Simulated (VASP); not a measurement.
# SiNi3: cell size against the level of theory, part 2 of 3

Aim: relax SiNi3 at several levels and hold each cell against experiment. The start is a cell from a database of measured crystal structures.

VASP 6.6.1, plane waves and PAW; the level of theory is named at each step.

Still holding for the runs below: The k-mesh is coarse for a metal.

So far. Step 2 (Relaxation with PBE): It ends with forces that vanish by symmetry and a pressure of 0.02 GPa. The volume lies -3.7 % from that of the database's start, which holds the thermal and zero-point expansion of its experiment. The conventional cell has a = 3.507 Å. Against its usual tendency, PBE gives a cell smaller than the listed one.

**3. Relaxation with LDA**

This step: LDA, spin-polarised from a ferromagnetic start; plane waves and PAW (Si, Ni) (VASP 6.6.1).

LDA, the lowest rung, knows the local density alone.

Contents of INCAR:

```
SYSTEM = SiNi3
PREC = Accurate
ENCUT = 520
EDIFF = 1E-06
NELM = 100
ISMEAR = -1
SIGMA = 0.05
LREAL = .FALSE.
ALGO = Normal
GGA = CA
NBANDS = 27
ISPIN = 2
MAGMOM = 0 1 1 1
LASPH = .TRUE.
LMAXMIX = 4
LORBIT = 11
LWAVE = .FALSE.
LCHARG = .FALSE.
KPAR = 2
IBRION = 2
NSW = 60
ISIF = 3
EDIFFG = -0.01
```

Contents of POSCAR:

```
SiNi3
1.0
    3.5511000000      0.0000000000      0.0000000000
    0.0000000000      3.5511000000      0.0000000000
    0.0000000000      0.0000000000      3.5511000000
Si Ni
1 3
Direct
    0.0000000000      0.0000000000      0.0000000000
    0.0000000000      0.5000000000      0.5000000000
    0.5000000000      0.0000000000      0.5000000000
    0.5000000000      0.5000000000      0.0000000000
```

Contents of KPOINTS:

```
Automatic mesh
0
Gamma
6 6 6
0 0 0
```

The projector-augmented-wave data sets are Si and Ni (PBE family, release 64).

On the command line:

```bash
$ mpirun -np 2 vasp_std
```

The program printed:

```text
[banner, memory and clock lines left out]
running    2 mpi-ranks, on    1 nodes
 distrk:  each k-point on    1 cores,    2 groups
 distr:  one band on    1 cores,    1 groups

 POSCAR found type information on POSCAR SiNi
 POSCAR found :  2 types and       4 ions
|                                                                             |
|               ----> ADVICE to this user running VASP <----                  |
|                                                                             |
|     You enforced a specific xc type in the INCAR file but a different       |
|     [... a line on the potential file left out ...]
|     I HOPE YOU KNOW WHAT YOU ARE DOING!                                     |
|                                                                             |

 LDA part: xc-table for (Slater(with rela. corr.)+CA(PZ))
 , standard interpolation
 POSCAR, INCAR and KPOINTS ok, starting setup
 FFT: planning ... GRIDC
 FFT: planning ... GRID_SOFT
 FFT: planning ... GRID
 WAVECAR not read
 entering main loop
       N       E                     dE             d eps       ncg     rms          rms(c)
DAV:   1     0.201427477282E+03    0.20143E+03   -0.14815E+04  2184   0.163E+03
DAV:   2    -0.187591897636E+02   -0.22019E+03   -0.20573E+03  2160   0.312E+02
DAV:   3    -0.314950980346E+02   -0.12736E+02   -0.12067E+02  2353   0.949E+01
DAV:   4    -0.317263926708E+02   -0.23129E+00   -0.23071E+00  2448   0.121E+01
DAV:   5    -0.317330950799E+02   -0.67024E-02   -0.67018E-02  2559   0.184E+00    0.209E+01
DAV:   6    -0.322923687184E+02   -0.55927E+00   -0.36266E+01  2526   0.107E+02    0.197E+01
DAV:   7    -0.276673983555E+02    0.46250E+01   -0.12541E+01  2567   0.594E+01    0.328E+00
DAV:   8    -0.276247000045E+02    0.42698E-01   -0.35656E-01  2440   0.429E+00    0.134E+00
DAV:   9    -0.276108198905E+02    0.13880E-01   -0.17412E-02  3019   0.146E+00    0.625E-01
DAV:  10    -0.276088414721E+02    0.19784E-02   -0.10777E-03  2692   0.317E-01    0.323E-01
DAV:  11    -0.276077100810E+02    0.11314E-02   -0.30099E-04  2860   0.276E-01    0.829E-02
DAV:  12    -0.276077013192E+02    0.87618E-05   -0.10621E-04  2841   0.884E-02    0.486E-02
DAV:  13    -0.276077038781E+02   -0.25590E-05   -0.78476E-06  2322   0.331E-02    0.167E-02
DAV:  14    -0.276077035575E+02    0.32063E-06   -0.64127E-07  1869   0.110E-02
   1 F= -.27607704E+02 E0= -.27600205E+02  d E =-.276077E+02  mag=    -0.0001
 curvature:   0.00 expect dE= 0.000E+00 dE for cont linesearch  0.000E+00
 trial: gam= 0.00000 g(F)=  0.000E+00 g(S)=  0.117E+01 ort = 0.000E+00 (trialstep = 0.100E+01)
 search vector abs. value=  0.117E+01
 bond charge predicted
       N       E                     dE             d eps       ncg     rms          rms(c)
DAV:   1    -0.526555817050E+02   -0.25048E+02   -0.22418E+02  2298   0.199E+02    0.490E+01
DAV:   2    -0.403325516792E+02    0.12323E+02   -0.12829E+02  2436   0.222E+02    0.249E+01
DAV:   3    -0.283042268705E+02    0.12028E+02   -0.39143E+01  2494   0.106E+02    0.970E+00
DAV:   4    -0.277712263254E+02    0.53300E+00   -0.14590E+00  2683   0.982E+00    0.621E+00
DAV:   5    -0.274771584913E+02    0.29407E+00   -0.12170E-01  3180   0.482E+00    0.217E+00
DAV:   6    -0.274643021431E+02    0.12856E-01   -0.35232E-02  2285   0.152E+00    0.480E-01
DAV:   7    -0.274651110741E+02   -0.80893E-03   -0.17988E-03  2881   0.368E-01    0.103E-01
DAV:   8    -0.274650387197E+02    0.72354E-04   -0.41380E-04  2737   0.322E-01    0.453E-02
DAV:   9    -0.274650290730E+02    0.96467E-05   -0.43882E-05  2705   0.758E-02    0.192E-02
DAV:  10    -0.274650284803E+02    0.59269E-06   -0.22959E-06  2085   0.104E-02
   2 F= -.27465028E+02 E0= -.27459280E+02  d E =0.142675E+00  mag=     0.0000
[...]
3 F= -.27909356E+02 E0= -.27902744E+02  d E =-.301652E+00  mag=     0.0000
 curvature:  -0.20 expect dE=-0.112E-03 dE for cont linesearch -0.112E-03
 ZBRENT: interpolating
 opt :   0.4835  next Energy=   -27.909455 (dE=-0.302E+00)
 bond charge predicted
       N       E                     dE             d eps       ncg     rms          rms(c)
DAV:   1    -0.279119356106E+02   -0.25794E-02   -0.19798E-02  2277   0.215E+00    0.429E-01
DAV:   2    -0.279115017297E+02    0.43388E-03   -0.15142E-02  2570   0.231E+00    0.310E-01
DAV:   3    -0.279096040344E+02    0.18977E-02   -0.40972E-03  2576   0.121E+00    0.688E-02
DAV:   4    -0.279095289772E+02    0.75057E-04   -0.85855E-05  2465   0.850E-02    0.125E-02
DAV:   5    -0.279095272008E+02    0.17764E-05   -0.42680E-06  2512   0.209E-02    0.548E-03
DAV:   6    -0.279095271122E+02    0.88552E-07   -0.11749E-06  1678   0.919E-03
   4 F= -.27909527E+02 E0= -.27902932E+02  d E =-.301824E+00  mag=     0.0000
 curvature:  -0.18 expect dE=-0.307E-05 dE for cont linesearch -0.307E-05
 trial: gam=-0.00386 g(F)=  0.339E-64 g(S)=  0.175E-04 ort = 0.452E-02 (trialstep = 0.897E+00)
 search vector abs. value=  0.363E-09
 reached required accuracy - stopping structural energy minimisation
```

Run time: 34 s. Hardware: 2 MPI ranks of AMD EPYC 9R45, shared host; peak memory 0.3 GiB.

From OUTCAR (step 3):

```text
The static configuration has the point symmetry O_h .

 Found     20 irreducible k-points:

   NELECT =      34.0000    total number of electrons

 E-fermi :  11.2801

 spin component 1
 k-point     1 :       0.0000    0.0000    0.0000
  band No.  band energies     occupation
    ...
     12      10.3391      1.00000
     13      10.3391      1.00000
     14      10.6041      1.00000
     15      10.6041      1.00000
     16      10.9503      0.99863
     17      11.2944      0.42910
     18      11.2944      0.42910
     19      11.2944      0.42910
     20      16.6741      0.00000
     21      17.9635      0.00000
    ...

 k-point     2 :       0.1667    0.0000    0.0000
  band No.  band energies     occupation
    ...
     12      10.3827      1.00000
     13      10.3827      1.00000
     14      10.5406      1.00000
     15      10.6060      1.00000
     16      10.8050      0.99993
     17      11.2947      0.42735
     18      11.9935      0.00000
     19      11.9935      0.00000
     20      17.0438      0.00000
     21      17.8701      0.00000
    ...

 k-point     3 :       0.3333    0.0000    0.0000
  band No.  band energies     occupation
    ...
     12      10.0393      1.00000
     13      10.0393      1.00000
     14      10.1414      1.00000
     15      10.3388      1.00000
     16      10.6690      1.00000
     17      11.2955      0.42378
     18      13.6314      0.00000
     19      13.6314      0.00000
     20      17.0007      0.00000
     21      17.6433      0.00000
    ...

 k-point     4 :       0.5000    0.0000    0.0000
  band No.  band energies     occupation
    ...
     12       9.8078      1.00000
     13       9.8078      1.00000
     14       9.8591      1.00000
     15      10.0078      1.00000
     16      10.6759      0.99999
     17      11.2958      0.42216
     18      15.1424      0.00000
     19      15.1424      0.00000
     20      16.7161      0.00000
     21      16.7161      0.00000
    ...

  Total       -0.0219951     -0.0219951     -0.0219951     -0.0000000      0.0000000     -0.0000000
  in kB       -0.8705396     -0.8705396     -0.8705396     -0.0000000      0.0000000     -0.0000000
  external PRESSURE =      -0.8705396 kB  Pullay stress =       0.0000000 kB

  energy-cutoff  :      520.00
  volume of cell :       40.48
      direct lattice vectors                 reciprocal lattice vectors
     3.433599474 -0.000000000  0.000000000     0.291239560 -0.000000000 -0.000000000
     0.000000000  3.433599474  0.000000000     0.000000000  0.291239560  0.000000000
     0.000000000 -0.000000000  3.433599474    -0.000000000  0.000000000  0.291239560

 POSITION                                       TOTAL-FORCE (eV/Angst)
 -----------------------------------------------------------------------------------
      0.00000      0.00000      0.00000        -0.000000      0.000000      0.000000
      0.00000      1.71680      1.71680         0.000000     -0.000000      0.000000
      1.71680     -0.00000      1.71680        -0.000000     -0.000000      0.000000
      1.71680      1.71680      0.00000        -0.000000      0.000000      0.000000
 -----------------------------------------------------------------------------------
    total drift:                                0.000000      0.000000      0.000000

  FREE ENERGIE OF THE ION-ELECTRON SYSTEM (eV)
  ---------------------------------------------------
  free  energy   TOTEN  =       -27.9095271122 eV

  energy  without entropy=      -27.8963371482  energy(sigma->0) =      -27.90293213

 total charge
# of ion       s       p       d       tot
------------------------------------------
    1        0.730   0.852   0.000   1.581
    2        0.521   0.641   8.473   9.635
    3        0.521   0.641   8.473   9.635
    4        0.521   0.641   8.473   9.635
--------------------------------------------------
tot          2.292   2.774  25.420  30.486

 magnetization (x)
# of ion       s       p       d       tot
------------------------------------------
    1        0.000  -0.000   0.000  -0.000
    2        0.000   0.000  -0.000  -0.000
    3        0.000   0.000  -0.000  -0.000
    4        0.000   0.000  -0.000  -0.000
--------------------------------------------------
tot          0.000   0.000  -0.000  -0.000

[... 8 parts as in an earlier step ...]

[... 4 further parts left out ...]
```

The PAW data sets were made with PBE, though LDA sets exist; this is a small mismatch. After so large a change of volume the plane waves of the start cell no longer fit, so the final stress carries a basis-set error.

The steps of the relaxation:

```csv
step,energy less that of the first step (eV),largest force (eV/Å),pressure (GPa),volume (Å³)
1,0.0000,0.0000,-20.30,44.78
2,0.1427,0.0000,37.14,36.20
3,-0.3017,0.0000,-0.49,40.56
4,-0.3018,0.0000,-0.09,40.48
```

```csv
"conventional cell, symmetrised",before,after,change
a (Å),3.551,3.434,-3.3 %
b (Å),3.551,3.434,-3.3 %
c (Å),3.551,3.434,-3.3 %
volume (Å³/atom),11.20,10.12,-9.6 %
```

The relaxed structure:

```xyz
4
Lattice="3.4336 0.0000 0.0000 0.0000 3.4336 0.0000 0.0000 0.0000 3.4336" Properties=species:S:1:pos:R:3 pbc="T T T"
Si    0.0000    0.0000    0.0000
Ni    0.0000    1.7168    1.7168
Ni    1.7168    0.0000    1.7168
Ni    1.7168    1.7168    0.0000
```

This step gave:

| Item | Value |
| --- | --- |
| free energy (TOTEN) | -27.91 eV |
| energy at zero smearing | -27.90 eV |
| Fermi energy | 11.28 eV |
| pressure | -0.08705 GPa |
| SCF cycles over all ionic steps | 40 |

It ends at 10.12 Å³/atom, -9.6 % from the start, with -0.09 GPa left. The conventional cell has a = 3.434 Å.

**4. Relaxation with r2SCAN**

This step: r2SCAN, spin-polarised from a ferromagnetic start; plane waves and PAW (Si, Ni) (VASP 6.6.1).

r2SCAN adds the kinetic-energy density, costs more than a GGA and is run with LASPH.

Edit INCAR of step 3 so:

```diff
@@ -9,3 +9,4 @@
 ALGO = Normal
-GGA = CA
+METAGGA = R2SCAN
+LASPH = .TRUE.
 NBANDS = 27
@@ -13,3 +14,2 @@
 MAGMOM = 0 1 1 1
-LASPH = .TRUE.
 LMAXMIX = 4
```

POSCAR is that of step 3.

KPOINTS is that of step 3.

On the command line:

```bash
$ mpirun -np 2 vasp_std
```

The program printed:

```text
[banner, memory and clock lines left out]
running    2 mpi-ranks, on    1 nodes
[...]
[... a notice as in an earlier step ...]

 LDA part: xc-table for (None), standard interpolation
 POSCAR, INCAR and KPOINTS ok, starting setup
[...]
entering main loop
       N       E                     dE             d eps       ncg     rms          rms(c)
DAV:   1     0.184601214135E+03    0.18460E+03   -0.15409E+04  2184   0.169E+03
DAV:   2    -0.401323230015E+02   -0.22473E+03   -0.21000E+03  2160   0.321E+02
DAV:   3    -0.535255736645E+02   -0.13393E+02   -0.12676E+02  2344   0.996E+01
DAV:   4    -0.537582515192E+02   -0.23268E+00   -0.23218E+00  2456   0.124E+01
[...]
DAV:  18    -0.462285323468E+02   -0.22131E-05   -0.64897E-06  2307   0.461E-02    0.405E-03
DAV:  19    -0.462285333737E+02   -0.10270E-05   -0.52432E-06  2103   0.418E-02    0.169E-03
DAV:  20    -0.462285339034E+02   -0.52973E-06   -0.18701E-06  1672   0.140E-02
   1 F= -.46228534E+02 E0= -.46221084E+02  d E =-.462285E+02  mag=     0.0006
[... from here on, the cycles between the ionic steps are left out ...]
   2 F= -.46186385E+02 E0= -.46180420E+02  d E =0.421491E-01  mag=    -0.0000
   3 F= -.46379610E+02 E0= -.46372913E+02  d E =-.151076E+00  mag=    -0.0000
   4 F= -.46379631E+02 E0= -.46372948E+02  d E =-.151097E+00  mag=    -0.0000
[...]
reached required accuracy - stopping structural energy minimisation
```

The job ended after 3 min (2 MPI ranks; peak memory 0.36 GiB; 5.3 min of CPU time).

Parts of OUTCAR (step 4):

```text
  Total        0.0308823      0.0308823      0.0308823     -0.0000000     -0.0000000      0.0000000
  in kB        1.1886904      1.1886904      1.1886904     -0.0000000     -0.0000000      0.0000000
  external PRESSURE =       1.1886904 kB  Pullay stress =       0.0000000 kB

 POSITION                                       TOTAL-FORCE (eV/Angst)
 -----------------------------------------------------------------------------------
      0.00000      0.00000      0.00000         0.000000     -0.000000      0.000000
      0.00000      1.73282      1.73282        -0.000000      0.000000      0.000000
      1.73282      0.00000      1.73282         0.000000      0.000000      0.000000
      1.73282      1.73282     -0.00000        -0.000000     -0.000000      0.000000
 -----------------------------------------------------------------------------------
    total drift:                                0.000000      0.000000      0.000000

  FREE ENERGIE OF THE ION-ELECTRON SYSTEM (eV)
  ---------------------------------------------------
  free  energy   TOTEN  =       -46.3796307449 eV

  energy  without entropy=      -46.3662646610  energy(sigma->0) =      -46.37294770

 magnetization (x)
# of ion       s       p       d       tot
------------------------------------------
    1        0.000   0.000   0.000   0.000
    2        0.000   0.000  -0.000  -0.000
    3        0.000   0.000  -0.000  -0.000
    4        0.000   0.000  -0.000  -0.000
--------------------------------------------------
tot          0.000   0.000  -0.000  -0.000

[... 2 parts as in an earlier step ...]

[... 2 further parts left out ...]
[key lines of the parts left out:]
E-fermi :  11.0311
```

The PAW data sets were made with PBE, which is usual practice but a small mismatch for other functionals.

The steps of the relaxation:

```csv
step,energy less that of the first step (eV),largest force (eV/Å),pressure (GPa),volume (Å³)
1,0.0000,0.0000,-14.40,44.78
2,0.0421,0.0000,21.78,38.57
3,-0.1511,0.0000,-0.24,41.69
4,-0.1511,0.0000,0.12,41.62
```

```csv
"conventional cell, symmetrised",before,after,change
a (Å),3.551,3.466,-2.4 %
b (Å),3.551,3.466,-2.4 %
c (Å),3.551,3.466,-2.4 %
volume (Å³/atom),11.20,10.41,-7.0 %
```

Final coordinates:

```
Si Ni
1.0
     3.46564    0.00000    0.00000
     0.00000    3.46564    0.00000
     0.00000    0.00000    3.46564
Si Ni
1 3
Direct
  0.00000 0.00000 0.00000
  0.00000 0.50000 0.50000
  0.50000 0.00000 0.50000
  0.50000 0.50000 0.00000
```

It ends at 10.41 Å³/atom, -7.0 % from the start, with 0.12 GPa left. The conventional cell has a = 3.466 Å.

[end of part 2 of 3]

[Lines on the potential files, build, host, timing and source positions are cut from VASP's logs without a mark.]

[Logs are printed without paths, hosts, clocks, repeated set-up lines and the standing remarks that a program may print on its own settings, such as how far it seeks lower states.]

[Hosts, paths, dates, database ids (printed as entryN), source tags and the programs' standing remarks are cut or masked in the printed files.]

[A measured line is paired with the nearest computed mode of its activity, which favours agreement.]

[In band tables of VASP the shares of atoms and orbitals are scaled to a sum of 1 inside the atoms' spheres.]
